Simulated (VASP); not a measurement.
# Si (P6/mmm) in VASP: notebook

Runs on Si. Level: PBEsol. Tasks: single point.

All numbers are computed with VASP 6.6.1; they aren't measurements. Logs are shortened: lines on timing, memory, paths and dates and some standing lists are left out, and cuts for length are marked.

**1. The cell of the first run**

It takes space group P6/mmm (No. 191, hexagonal). The conventional cell has a = 2.581 Å, b = 2.581 Å, c = 2.429 Å, α = 90.00°, β = 90.00°, γ = 120.00°. Si (site symmetry 6/mmm) is surrounded by 8 Si at 2.43 to 2.58 Å.

This isn't the form of Si at room conditions, which is diamond.

**2. Single point, PBEsol (strain -0.015 along x and y, -0.015 along z, atoms carried along)**

The input, INCAR:

```
SYSTEM = Si
PREC = Accurate ; ENCUT = 520
EDIFF = 1E-6 ; ISMEAR = 0
SIGMA = 0.15 ; LREAL = .False.
LASPH = .True. ; NELM = 80
ALGO = Normal ; ISIF = 2
LWAVE = .False. ; LCHARG = .False.
GGA = PS ; NBANDS = 8
```

The input, KPOINTS:

```
regular mesh
0
Gamma
  21 21 20
  0 0 0
```

The input, POSCAR:

```
Si
1.0
    2.5812346727      0.0000000000      0.0000000000
   -1.2906173364      2.2354147996      0.0000000000
    0.0000000000      0.0000000000      2.4293590741
Si
1
Direct
    0.0000000000      0.0000000000      0.0000000000
```

Potentials or basis: VASP PAW PBE potentials, release 64 (Si).

Command:

```
$ cat potpaw_PBE.64/Si/POTCAR > POTCAR
$ mpirun -np 1 vasp_std > vasp.out
```

OUTCAR:

```text
SYSTEM = Si
   PREC = Accurate
   ENCUT = 520
   EDIFF = 1E-6
   ISMEAR = 0
   LREAL = .False.
   LASPH = .True.
   NELM = 80
   ISIF = 2
   GGA = PS

 ion  position               nearest neighbor table
   1  0.000  0.000  0.000-

  LATTYP: Found a hexagonal cell.
 ALAT       =     2.5812346727
 C/A-ratio  =     0.9411616463

  Lattice vectors:

 A1 = (   2.5812346727,   0.0000000000,   0.0000000000)
 A2 = (  -1.2906173364,   2.2354147996,   0.0000000000)
 A3 = (   0.0000000000,   0.0000000000,   2.4293590741)

Analysis of symmetry for initial positions (statically):
=====================================================================
 Subroutine PRICEL returns:
 Original cell was already a primitive cell.

 Routine SETGRP: Setting up the symmetry group for a
 hexagonal supercell.

 Subroutine GETGRP returns: Found 24 space group operations
 (whereof 24 operations were pure point group operations)
 out of a pool of 24 trial point group operations.

The static configuration has the point symmetry D_6h.

Analysis of symmetry for dynamics (positions and initial velocities):
=====================================================================
 Subroutine PRICEL returns:
 Original cell was already a primitive cell.

 Routine SETGRP: Setting up the symmetry group for a
 hexagonal supercell.

 Subroutine GETGRP returns: Found 24 space group operations
 (whereof 24 operations were pure point group operations)
 out of a pool of 24 trial point group operations.

The dynamic configuration has the point symmetry D_6h.

 Subroutine INISYM returns: Found 24 space group operations
 (whereof 24 operations are pure point group operations),
 and found     1 'primitive' translations

----------------------------------------------------------------------------------------

                                     Primitive cell

  volume of cell :      14.0177

  direct lattice vectors                    reciprocal lattice vectors
     2.581234673  0.000000000  0.000000000     0.387411501  0.223672135  0.000000000
    -1.290617336  2.235414800  0.000000000     0.000000000  0.447344269  0.000000000
     0.000000000  0.000000000  2.429359074     0.000000000  0.000000000  0.411631204

  length of vectors
     2.581234673  2.581234673  2.429359074     0.447344269  0.447344269  0.411631204

  position of ions in fractional coordinates (direct lattice)
     0.000000000  0.000000000  0.000000000

  ion indices of the primitive-cell ions
   primitive index   ion index
                 1           1

----------------------------------------------------------------------------------------

 KPOINTS: regular mesh

Automatic generation of k-mesh.
 Grid dimensions read from file:
 generate k-points for:   21   21   20

 Generating k-lattice:

  Cartesian coordinates                     Fractional coordinates (reciprocal lattice)
     0.018448167  0.010651054  0.000000000     0.047619048  0.000000000  0.000000000
     0.000000000  0.021302108  0.000000000     0.000000000  0.047619048  0.000000000
     0.000000000  0.000000000  0.020581560     0.000000000  0.000000000  0.050000000

  Length of vectors
     0.021302108  0.021302108  0.020581560

  Shift w.r.t. Gamma in fractional coordinates (k-lattice)
     0.000000000  0.000000000  0.000000000

 Subroutine IBZKPT returns following result:
 ===========================================

 Found    528 irreducible k-points:

 Following reciprocal coordinates:
            Coordinates               Weight
  0.000000  0.000000  0.000000      1.000000
  0.047619  0.000000  0.000000      6.000000
  0.095238  0.000000  0.000000      6.000000
  0.142857  0.000000  0.000000      6.000000
  0.190476  0.000000  0.000000      6.000000
  0.238095 -0.000000  0.000000      6.000000
[... 16 lines left out ...]
  0.142857  0.095238  0.000000     12.000000
  0.190476  0.095238  0.000000     12.000000
 [... further k-points ...]
   k-points           NKPTS =    528   k-points in BZ     NKDIM =    528   number of bands    NBANDS=      8
   number of dos      NEDOS =    301   number of ions     NIONS =      1
   total plane-waves  NPLWV =   7200
   dimension x,y,z NGX =    20 NGY =   20 NGZ =   18
   dimension x,y,z NGXF=    40 NGYF=   40 NGZF=   36
   ions per type =               1
   NGX,Y,Z   is equivalent  to a cutoff of  12.88, 12.88, 12.32 a.u.
   NGXF,Y,Z  is equivalent  to a cutoff of  25.76, 25.76, 24.64 a.u.
 SYSTEM =  Si
   PREC   = accura    normal or accurate (medium, high low for compatibility)
   ISTART =      0    job   : 0-new  1-cont  2-samecut
   ICHARG =      2    charge: 1-file 2-atom 10-const
   ISPIN  =      1    spin polarized calculation?
   LNONCOLLINEAR =      F non collinear calculations
   LSORBIT =      F    spin-orbit coupling
   LASPH  =      T    aspherical Exc in radial PAW
   ENCUT  =  520.0 eV  38.22 Ry    6.18 a.u.   4.80  4.80  4.52*2*pi/ulx,y,z
   NELM   =     80;   NELMIN=  2; NELMDL= -5     # of ELM steps
[... 113 lines left out ...]
  band No.  band energies     occupation
      1      -2.6754      2.00000
      2      11.6950      0.00000
      3      17.3006      0.00000
      4      18.0250      0.00000
      5      19.9272      0.00000
      6      23.5817      0.00000
      7      29.2891      0.00000
      8      32.2380      0.00000

 k-point     7 :       0.2857   -0.0000    0.0000
  band No.  band energies     occupation
      1      -1.9604      2.00000
      2       9.8815      1.99949
      3      16.7421      0.00000
      4      17.6625      0.00000
      5      20.5242      0.00000
      6      24.1487      0.00000
      7      30.7761      0.00000
      8      31.0370      0.00000

 k-point     8 :       0.3333   -0.0000    0.0000
  band No.  band energies     occupation
      1      -1.1198      2.00000
      2       8.1408      2.00000
      3      16.2946      0.00000
      4      17.3423      0.00000
      5      21.2218      0.00000
      6      24.8788      0.00000
      7      29.3517      0.00000
      8      32.8405      0.00000

 k-point     9 :       0.3810    0.0000    0.0000
  band No.  band energies     occupation
      1      -0.1561      2.00000
      2       6.4929      2.00000
      3      15.9587      0.00000
      4      17.0846      0.00000
      5      22.0091      0.00000
      6      25.7473      0.00000
      7      28.0012      0.00000
      8      31.9837      0.00000

 k-point    10 :       0.4286    0.0000    0.0000
  band No.  band energies     occupation
      1       0.9248      2.00000
      2       4.9522      2.00000
      3      15.7347      0.00000
      4      16.9047      0.00000
      5      22.8525      0.00000
      6      26.7123      0.00000
      7      26.7745      0.00000
      8      30.7808      0.00000
[... 78 lines left out ...]
 k-point    18 :       0.3333    0.0476    0.0000
  band No.  band energies     occupation
      1      -0.6048      2.00000
      2       7.3498      2.00000
      3      14.8415      0.00000
      4      18.4899      0.00000
      5      21.6450      0.00000
      6      25.3626      0.00000
      7      28.6957      0.00000
      8      32.3275      0.00000

 k-point    19 :       0.3810    0.0476    0.0000
  band No.  band energies     occupation
      1       0.4184      2.00000
      2       5.7544      2.00000
      3      14.5615      0.00000
      4      18.2844      0.00000
      5      22.4663      0.00000
      6      26.2780      0.00000
      7      27.4046      0.00000
      8      31.3965      0.00000

 k-point    20 :       0.4286    0.0476    0.0000
  band No.  band energies     occupation
      1       1.5514      2.00000
      2       4.2760      2.00000
      3      14.3930      0.00000
      4      18.1556      0.00000
      5      23.2964      0.00000
      6      26.2875      0.00000
      7      27.2462      0.00000
      8      30.2462      0.00000

 k-point    21 :       0.4762    0.0476    0.0000
  band No.  band energies     occupation
      1       2.5477      2.00000
      2       3.1642      2.00000
      3      14.3367      0.00000
      4      18.1118      0.00000
      5      23.7740      0.00000
      6      25.7135      0.00000
      7      27.8545      0.00000
      8      29.5651      0.00000

 k-point    22 :       0.0952    0.0952    0.0000
  band No.  band energies     occupation
      1      -3.5243      2.00000
      2      15.0653      0.00000
      3      16.4264      0.00000
      4      19.2166      0.00000
      5      20.1984      0.00000
      6      23.5687      0.00000
      7      25.8049      0.00000
      8      32.7865      0.00000

 k-point    23 :       0.1429    0.0952    0.0000
  band No.  band energies     occupation
      1      -3.0666      2.00000
      2      13.6062      0.00000
      3      15.2347      0.00000
      4      19.5998      0.00000
      5      20.3877      0.00000
      6      23.8294      0.00000
      7      26.7954      0.00000
      8      33.4854      0.00000

 k-point    24 :       0.1905    0.0952    0.0000
  band No.  band energies     occupation
      1      -2.4800      2.00000
      2      11.8433      0.00000
      3      14.4476      0.00000
      4      20.0905      0.00000
      5      20.4451      0.00000
      6      24.0943      0.00000
      7      28.1354      0.00000
      8      32.1865      0.00000

 [... further k-points ...]
[... 5 lines left out ...]
  --------------------------------------------------------------------------------------
  -------------------------------------------------------------------------------------
  Total        0.6184530      0.6184530      0.5488599     -0.0000000     -0.0000000      0.0000000
  in kB       70.6870626     70.6870626     62.7328100     -0.0000000     -0.0000000      0.0000000
  external PRESSURE =      68.0356450 kB  Pullay stress =       0.0000000 kB

 VOLUME and BASIS-vectors are now :
 -----------------------------------------------------------------------------
  energy-cutoff  :      520.00
  volume of cell :       14.02
      direct lattice vectors                 reciprocal lattice vectors
     2.581234673  0.000000000  0.000000000     0.387411501  0.223672135  0.000000000
    -1.290617336  2.235414800  0.000000000     0.000000000  0.447344269  0.000000000
     0.000000000  0.000000000  2.429359074     0.000000000  0.000000000  0.411631204

 POSITION                                       TOTAL-FORCE (eV/Angst)
 -----------------------------------------------------------------------------------
      0.00000      0.00000      0.00000         0.000000      0.000000      0.000000
 -----------------------------------------------------------------------------------
    total drift:                                0.000000     -0.000000     -0.000000

  FREE ENERGIE OF THE ION-ELECTRON SYSTEM (eV)
  ---------------------------------------------------
  free  energy   TOTEN  =        -5.5361876203 eV

  energy  without entropy=       -5.5316211218  energy(sigma->0) =       -5.53390437
```

Wall time 24 s (1 thread of AMD EPYC 7R13 (Zen 3), shared host); peak memory 0.12 GiB.

Results:

| Item | Value |
| --- | --- |
| Free energy | -5.5362 eV |
| Pressure | 6.8 GPa |
| Band gap on the k mesh | none (metal or under the smearing width) |

Stress tensor (GPa, compression positive):
```
7.07 0.00 0.00
0.00 7.07 0.00
0.00 0.00 6.27
```

Caveat: the PAW data sets were made with another functional, which shifts forces and pressure a little.

**3. Single point, PBEsol (strain -0.030 along x and y, +0.030 along z, atoms carried along)**

The input, INCAR:

```
  ALGO = Normal
  EDIFF = 1E-7
  ENCUT = 520
  GGA = PS
  ISIF = 2
  ISMEAR = 0
  LASPH = True
  LCHARG = True
  LELF = True
  LREAL = False
  LVHAR = True
  LWAVE = False
  NBANDS = 8
  NELM = 100
  PREC = Accurate
  SIGMA = 0.15
```

The input, KPOINTS:

```
k-points
0
Gamma
  21 21 20
```

The input, POSCAR:

```
Si
1.0
    2.5419265304      0.0000000000      0.0000000000
   -1.2709632652      2.2013729499      0.0000000000
    0.0000000000      0.0000000000      2.5403450217
Si
1
Direct
    0.0000000000      0.0000000000      0.0000000000
```

Potentials or basis: VASP PAW PBE potentials, release 64 (Si).

Command:

```
$ cat potpaw_PBE.64/Si/POTCAR > POTCAR
$ mpirun -np 1 vasp_std > vasp.out
```

Run time: 30 s. Hardware: 1 thread of AMD EPYC 7R13 (Zen 3), shared host; peak memory 0.13 GiB.

The run converged. Its results:

```
Free energy            : -5.5116 eV
Pressure               : 4.9 GPa
Band gap on the k mesh : none (metal or under the smearing width)
```

Stress tensor (GPa, compression positive):
```
10.17  0.00  0.00
 0.00 10.17  0.00
 0.00  0.00 -5.56
```

Levels at points of the mesh, in eV from the Fermi level:
| k point | band 1 | band 2 | band 3 | band 4 | band 5 | band 6 |
| --- | --- | --- | --- | --- | --- | --- |
| (0.00, 0.00, 0.00) | -14.46 | 6.39 | 6.82 | 11.91 | 11.91 | 13.04 |
| (0.00, 0.00, 0.50) | -10.13 | -7.53 | 15.07 | 15.07 | 15.32 | 15.32 |

Caveat: the PAW data sets were made with another functional, which shifts forces and pressure a little.

**4. Single point, PBEsol (strain +0.000 along x and y, -0.030 along z, atoms carried along)**

The input, INCAR:

```
SYSTEM = Si
ALGO = Normal ; EDIFF = 1E-7
ENCUT = 520 ; GGA = PS
ISIF = 2 ; ISMEAR = 0
LASPH = .TRUE. ; LCHARG = .FALSE.
LREAL = .FALSE. ; LWAVE = .FALSE.
NBANDS = 8 ; NELM = 60
PREC = Accurate ; SIGMA = 0.15
```

The input, KPOINTS:

```
k-points
0
G
  21 21 20
  0 0 0
```

The input, POSCAR:

```
Si
1.0
    2.6205428149      0.0000000000      0.0000000000
   -1.3102714075      2.2694566494      0.0000000000
    0.0000000000      0.0000000000      2.3923637583
Si
1
Direct
    0.0000000000      0.0000000000      0.0000000000
```

Command:

```
$ cat potpaw_PBE.64/Si/POTCAR > POTCAR
$ mpirun -np 1 vasp_std > vasp.out
```

Run time: 25 s. Hardware: 1 thread of AMD EPYC 7R13 (Zen 3), shared host; peak memory 0.12 GiB.

Results (log left out):

| Property | Result |
| --- | --- |
| Free energy | -5.5380 eV |
| Pressure | 5.3 GPa |
| Band gap on the k mesh | none (metal or under the smearing width) |

Stress tensor (GPa, compression positive):
```
 2.68  0.00  0.00
 0.00  2.68  0.00
 0.00  0.00 10.54
```

Levels at points of the mesh, in eV from the Fermi level:
```csv
k point,band 1,band 2,band 3,band 4,band 5,band 6,band 7
"(0.00, 0.00, 0.00)",-14.42,7.81,9.18,10.08,10.08,12.04,12.04
"(0.00, 0.00, 0.50)",-8.95,-7.43,14.21,14.21,15.20,15.20,16.20
```

Caveat: the PAW data sets were made with another functional, which shifts forces and pressure a little.

**5. Single point, PBEsol (strain -0.015 along x and y, +0.000 along z, atoms carried along)**

The input, INCAR:

```
ALGO = Normal ; EDIFF = 1E-6
ENCUT = 520 ; GGA = PS
ISIF = 2 ; ISMEAR = 0
LASPH = T ; LCHARG = F
LREAL = F ; LWAVE = F
NBANDS = 8 ; NELM = 80
PREC = Accurate ; SIGMA = 0.15
```

The input, KPOINTS:

```
k-points
0
Gamma
  21 21 20
```

The input, POSCAR:

```
Si
1.0
    2.5812346727      0.0000000000      0.0000000000
   -1.2906173364      2.2354147996      0.0000000000
    0.0000000000      0.0000000000      2.4663543900
Si
1
Direct
    0.0000000000      0.0000000000      0.0000000000
```

Command:

```
$ cat potpaw_PBE.64/Si/POTCAR > POTCAR
$ mpirun -np 1 vasp_std > vasp.out
```

It took 22 s on 1 thread of AMD EPYC 7R13 (Zen 3), shared host; peak memory 0.12 GiB.

It converged, with:

- Free energy: -5.5410 eV
- Pressure: 4.5 GPa
- Band gap on the k mesh: none (metal or under the smearing width)

Stress tensor (GPa, compression positive):
```
6.28 0.00 0.00
0.00 6.28 0.00
0.00 0.00 1.03
```

Levels at points of the mesh, in eV from the Fermi level:
| k point | band 1 | band 2 | band 3 | band 4 | band 5 | band 6 | band 7 |
| --- | --- | --- | --- | --- | --- | --- | --- |
| (0.00, 0.00, 0.00) | -14.43 | 7.38 | 7.72 | 10.99 | 10.99 | 12.55 | 12.55 |
| (0.00, 0.00, 0.50) | -9.55 | -7.48 | 14.60 | 14.60 | 15.24 | 15.24 | 17.04 |

Caveat: the PAW data sets were made with another functional, which shifts forces and pressure a little.

**6. Single point, PBEsol (strain +0.000 along x and y, -0.015 along z, atoms carried along)**

The input, INCAR:

```
SYSTEM = Si
PREC = Accurate
ENCUT = 520
EDIFF = 1E-6
ISMEAR = 0
SIGMA = 0.15
LREAL = .FALSE.
LASPH = .TRUE.
NELM = 60
ALGO = Normal
ISIF = 2
LWAVE = .FALSE.
LCHARG = .TRUE.
GGA = PS
LELF = .TRUE.
LVHAR = .TRUE.
NBANDS = 8
```

The input, KPOINTS:

```
regular mesh
0
G
  21 21 20
  0 0 0
```

The input, POSCAR:

```
Si
1.0
    2.6205428149      0.0000000000      0.0000000000
   -1.3102714075      2.2694566494      0.0000000000
    0.0000000000      0.0000000000      2.4293590741
Si
1
Direct
    0.0000000000      0.0000000000      0.0000000000
```

Potentials or basis: VASP PAW PBE potentials, release 64 (Si).

Command:

```
$ cat potpaw_PBE.64/Si/POTCAR > POTCAR
$ mpirun -np 1 vasp_std > vasp.out
```

It took 27 s on 1 thread of AMD EPYC 7R13 (Zen 3), shared host; peak memory 0.12 GiB.

Results (log left out):

```
Free energy            : -5.5482 eV
Pressure               : 2.9 GPa
Band gap on the k mesh : none (metal or under the smearing width)
```

Stress tensor (GPa, compression positive):
```
2.03 0.00 0.00
0.00 2.03 0.00
0.00 0.00 4.61
```

Levels at points of the mesh, in eV from the Fermi level:
| k point | band 1 | band 2 | band 3 | band 4 | band 5 |
| --- | --- | --- | --- | --- | --- |
| (0.00, 0.00, 0.00) | -14.28 | 7.67 | 8.57 | 10.22 | 10.22 |
| (0.00, 0.00, 0.50) | -9.09 | -7.34 | 14.09 | 14.09 | 15.11 |

Caveat: the PAW data sets were made with another functional, which shifts forces and pressure a little.

**7. The runs side by side**

```tsv
cell	gap on the mesh (eV)	pressure (GPa)
strain -0.015 along x and y, -0.015 along z, atoms carried along	none	6.8
strain -0.030 along x and y, +0.030 along z, atoms carried along	none	4.9
strain +0.000 along x and y, -0.030 along z, atoms carried along	none	5.3
strain -0.015 along x and y, +0.000 along z, atoms carried along	none	4.5
strain +0.000 along x and y, -0.015 along z, atoms carried along	none	2.9
```

Alike in all rows: task single point; level PBEsol; potentials or basis VASP PAW PBE potentials, release 64 (Si); no spin polarisation; k mesh 21 × 21 × 20; cutoff (eV) 520; smearing gaussian 0.15 eV.

Caveats: the PAW data sets were made with another functional, which shifts forces and pressure a little.

Absolute energies hang on the potentials; compare differences alone.
